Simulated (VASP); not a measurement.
# YZn (Pm-3m) in VASP: notebook

The runs below take YZn through single point, relaxation of cell and atoms, with PBEsol.

All numbers are computed with VASP 6.6.1; they aren't measurements. Logs are shortened: lines on timing, memory, paths and dates and some standing lists are left out, and cuts for length are marked.

## 1. The cell of the first run

Symmetry: Pm-3m, No. 221, cubic system. The conventional cell has a = 3.458 Å, b = 3.458 Å, c = 3.458 Å, α = 90.00°, β = 90.00°, γ = 90.00°. Y (site symmetry m-3m) has 8 Zn at 3.00 Å and 6 Y at 3.46 Å within 3.9 Å. Zn (site symmetry m-3m) has 8 Y at 3.00 Å and 6 Zn at 3.46 Å within 3.9 Å.

## 2. Single point, PBEsol

INCAR

```
ALGO = Normal ; EDIFF = 1E-7
ENCUT = 520 ; GGA = PS
ISIF = 2 ; ISMEAR = -1
LASPH = T ; LCHARG = F
LREAL = F ; LWAVE = F
NBANDS = 18 ; NELM = 60
PREC = Accurate ; SIGMA = 0.05
```

KPOINTS

```
k-points
0
Gamma
  14 14 14
```

POSCAR

```
YZn
1.0
    3.4584093817      0.0000000000      0.0000000000
    0.0000000000      3.4584093817      0.0000000000
    0.0000000000      0.0000000000      3.4584093817
Y Zn
1 1
Direct
    0.0000000000      0.0000000000      0.0000000000
    0.5000000000      0.5000000000      0.5000000000
```

Potentials or basis: VASP PAW PBE potentials, release 64 (Y_sv, Zn).

Run with:

```sh
> cat potpaw_PBE.64/Y_sv/POTCAR potpaw_PBE.64/Zn/POTCAR > POTCAR
> mpirun -np 1 vasp_std > vasp.out
```

OUTCAR:

```text
EDIFF = 1E-7
   ENCUT = 520
   GGA = PS
   ISIF = 2
   ISMEAR = -1
   LASPH = T
   LREAL = F
   NELM = 60
   PREC = Accurate

 ion  position               nearest neighbor table
   1  0.000  0.000  0.000-   2 3.00   2 3.00   2 3.00   2 3.00   2 3.00   2 3.00   2 3.00   2 3.00

   2  0.500  0.500  0.500-   1 3.00   1 3.00   1 3.00   1 3.00   1 3.00   1 3.00   1 3.00   1 3.00

  LATTYP: Found a simple cubic cell.
 ALAT       =     3.4584093817

  Lattice vectors:

 A1 = (   3.4584093817,   0.0000000000,   0.0000000000)
 A2 = (   0.0000000000,   3.4584093817,   0.0000000000)
 A3 = (   0.0000000000,   0.0000000000,   3.4584093817)

Analysis of symmetry for initial positions (statically):
=====================================================================
 Subroutine PRICEL returns:
 Original cell was already a primitive cell.

 Routine SETGRP: Setting up the symmetry group for a
 simple cubic supercell.

 Subroutine GETGRP returns: Found 48 space group operations
 (whereof 48 operations were pure point group operations)
 out of a pool of 48 trial point group operations.

The static configuration has the point symmetry O_h .

Analysis of symmetry for dynamics (positions and initial velocities):
=====================================================================
 Subroutine PRICEL returns:
 Original cell was already a primitive cell.

 Routine SETGRP: Setting up the symmetry group for a
 simple cubic supercell.

 Subroutine GETGRP returns: Found 48 space group operations
 (whereof 48 operations were pure point group operations)
 out of a pool of 48 trial point group operations.

The dynamic configuration has the point symmetry O_h .

 Subroutine INISYM returns: Found 48 space group operations
 (whereof 48 operations are pure point group operations),
 and found     1 'primitive' translations

----------------------------------------------------------------------------------------

                                     Primitive cell

  volume of cell :      41.3646

  direct lattice vectors                    reciprocal lattice vectors
     3.458409382  0.000000000  0.000000000     0.289150268  0.000000000  0.000000000
     0.000000000  3.458409382  0.000000000     0.000000000  0.289150268  0.000000000
[... 80 lines left out ...]
   LNONCOLLINEAR =      F non collinear calculations
   LSORBIT =      F    spin-orbit coupling
   LASPH  =      T    aspherical Exc in radial PAW
   ENCUT  =  520.0 eV  38.22 Ry    6.18 a.u.   6.43  6.43  6.43*2*pi/ulx,y,z
   NELM   =     60;   NELMIN=  2; NELMDL= -5     # of ELM steps
   EDIFF  = 0.1E-06   stopping-criterion for ELM
   LREAL  =      F    real-space projection
   EDIFFG = 0.1E-05   stopping-criterion for IOM
   NSW    =      0    number of steps for IOM
   IBRION =     -1    ionic relax: 0-MD 1-quasi-New 2-CG
   NFREE  =      0    steps in history (QN), initial steepest desc. (CG)
   ISIF   =      2    stress and relaxation
   ISYM   =      2    0-nonsym 1-usesym 2-fastsym
   POTIM  = 0.5000    time-step for ionic-motion
   TEBEG  =    0.0;   TEEND  =   0.0 temperature during run
   PSTRESS=    0.0 pullay stress
   NELECT =      23.0000    total number of electrons
   NUPDOWN=      -1.0000    fix difference up-down
   EMIN   =  10.00;   EMAX   =-10.00  energy-range for DOS
   EFERMI =   0.00;   METHOD = LEGACY
   ISMEAR =    -1;   SIGMA  =   0.05  broadening in eV -4-tet -1-fermi 0-gaus
   EFERMI_NEDOS =   21; number of points for ismear=-14 and -15
   IALGO  =     38    algorithm
   IMIX   =      4    mixing-type and parameters
     AMIX     =   0.40;   BMIX     =  1.00
     AMIX_MAG =   1.60;   BMIX_MAG =  1.00
  volume/ion in A,a.u.               =      20.68       139.57
  Fermi-wavevector in a.u.,A,eV,Ry     =   1.346194  2.543938 24.657005  1.812239
  Thomas-Fermi vector in A             =   2.474046
   LORBIT       =      0    0 simple, 1 ext, 2 COOP (PROOUT), +10 PAW based schemes
   GGA     = PS    functional components
   LHFCALC =     F    Hartree Fock is set to
   AEXX    =    0.0000 exact exchange contribution
   IVDW    =     0    specifies the selected vdW correction
   LEPSILON=     F    determine dielectric tensor
   LRPA    =     F    only Hartree local field effects (RPA)
 non-spin polarized calculation
  energy-cutoff  :      520.00
  volume of cell :       41.36
 maximum number of plane-waves:      1141
 NGX is ok and might be reduce to    28
   NGX = 13   NGY = 13   NGZ = 13

 number of electron      23.0000001 magnetization

 Free energy of the ion-electron system (eV)
  ---------------------------------------------------
  ext. energy  EPLUGINS =         0.00000000
  ---------------------------------------------------
  free energy    TOTEN  =        -9.10907431 eV

  energy without entropy =       -9.08897619  energy(sigma->0) =       -9.09902525

 E-fermi :   3.5739     XC(G=0): -10.9278

 val. band max:        3.5711106030   @ k =   0.5000   0.4286   0.0000
 cond. band min:       3.5914141463   @ k =   0.1429   0.1429   0.1429
 fundamental gap:      0.0203035433
 Fermi energy:         3.5738594308

 k-point     1 :       0.0000    0.0000    0.0000
  band No.  band energies     occupation
      1     -38.7718      2.00000
      2     -18.6267      2.00000
      3     -18.6267      2.00000
      4     -18.6267      2.00000
      5      -3.8141      2.00000
      6      -3.6767      2.00000
[... 481 lines left out ...]
      5      -3.5830      2.00000
      6      -3.5436      2.00000
[... 10 lines left out ...]
     17      10.7336      0.00000
     18      12.9998      0.00000

 [... further k-points ...]

------------------------ aborting loop because EDIFF is reached ----------------------------------------

  FORCE on cell =-STRESS in cart. coord.  units (eV):
  Direction    XX          YY          ZZ          XY          YZ          ZX
  --------------------------------------------------------------------------------------
  -------------------------------------------------------------------------------------
  Total        1.0228734      1.0228734      1.0228734      0.0000000      0.0000000     -0.0000000
  in kB       39.6189794     39.6189794     39.6189794      0.0000000      0.0000000     -0.0000000
  external PRESSURE =      39.6189794 kB  Pullay stress =       0.0000000 kB

 VOLUME and BASIS-vectors are now :
 -----------------------------------------------------------------------------
  energy-cutoff  :      520.00
  volume of cell :       41.36
      direct lattice vectors                 reciprocal lattice vectors
     3.458409382  0.000000000  0.000000000     0.289150268  0.000000000  0.000000000
     0.000000000  3.458409382  0.000000000     0.000000000  0.289150268  0.000000000
     0.000000000  0.000000000  3.458409382     0.000000000  0.000000000  0.289150268

 POSITION                                       TOTAL-FORCE (eV/Angst)
 -----------------------------------------------------------------------------------
      0.00000      0.00000      0.00000         0.000000      0.000000      0.000000
      1.72920      1.72920      1.72920         0.000000      0.000000      0.000000
 -----------------------------------------------------------------------------------
    total drift:                                0.000000      0.000000      0.000000

  FREE ENERGIE OF THE ION-ELECTRON SYSTEM (eV)
  ---------------------------------------------------
  free  energy   TOTEN  =        -9.1090743081 eV

  energy  without entropy=       -9.0889761904  energy(sigma->0) =       -9.09902525
```

OSZICAR:

```text
N       E                     dE             d eps       ncg     rms          rms(c)
DAV:   1     0.115635630842E+03    0.11564E+03   -0.11640E+04  4328   0.154E+03
DAV:   2    -0.377539093697E+01   -0.11941E+03   -0.11637E+03  4566   0.318E+02
DAV:   3    -0.944408220697E+01   -0.56687E+01   -0.56111E+01  5342   0.662E+01
DAV:   4    -0.960204123456E+01   -0.15796E+00   -0.15740E+00  5892   0.812E+00
DAV:   5    -0.960456960893E+01   -0.25284E-02   -0.25273E-02  5312   0.880E-01    0.328E+01
DAV:   6    -0.917405132860E+01    0.43052E+00   -0.12769E+00  5110   0.164E+01    0.192E+01
DAV:   7    -0.913594692321E+01    0.38104E-01   -0.65277E-01  6238   0.746E+00    0.412E+00
DAV:   8    -0.911285717729E+01    0.23090E-01   -0.11472E-01  5194   0.458E+00    0.878E-01
DAV:   9    -0.910920358040E+01    0.36536E-02   -0.29909E-02  4666   0.126E+00    0.191E-01
DAV:  10    -0.910910859436E+01    0.94986E-04   -0.26482E-03  4800   0.356E-01    0.661E-02
DAV:  11    -0.910907381490E+01    0.34779E-04   -0.21561E-04  5874   0.138E-01    0.234E-02
DAV:  12    -0.910907501814E+01   -0.12032E-05   -0.61586E-06  4856   0.189E-02    0.186E-02
DAV:  13    -0.910907410528E+01    0.91285E-06   -0.33275E-06  5548   0.140E-02    0.595E-03
DAV:  14    -0.910907422014E+01   -0.11486E-06   -0.13111E-07  3720   0.274E-03    0.407E-03
DAV:  15    -0.910907430808E+01   -0.87940E-07   -0.49894E-08  2592   0.159E-03
   1 F= -.91090743E+01 E0= -.90990252E+01  d E =-.200981E-01
```

stdout:

```text
POSCAR found type information on POSCAR Y Zn
 POSCAR found :  2 types and       2 ions
 scaLAPACK will be used
 -----------------------------------------------------------------------------
|                                                                             |
|                                                                             |
|     You enforced a specific xc type in the INCAR file but a different       |
|     I HOPE YOU KNOW WHAT YOU ARE DOING!                                     |
|                                                                             |
 -----------------------------------------------------------------------------

 LDA part: xc-table for (Slater+PW92), standard interpolation
 POSCAR, INCAR and KPOINTS ok, starting setup
 FFT: planning ... GRIDC
 FFT: planning ... GRID_SOFT
 FFT: planning ... GRID
 WAVECAR not read
 entering main loop
```

It took 43 s on 1 thread of Intel Xeon 6975P-C (Granite Rapids), shared host; peak memory 0.25 GiB.

Results:

- Free energy: -9.1091 eV
- Pressure: 4.0 GPa
- Band gap on the k mesh: zero (an odd number of electrons rules out a gap without spin polarisation)

Caveat: the cell stands under pressure; the PAW data sets were made with another functional, which shifts forces and pressure a little.

[end of part 1 of 2]

The gap in the log of VASP goes by the Fermi energy; the results here count the filled bands.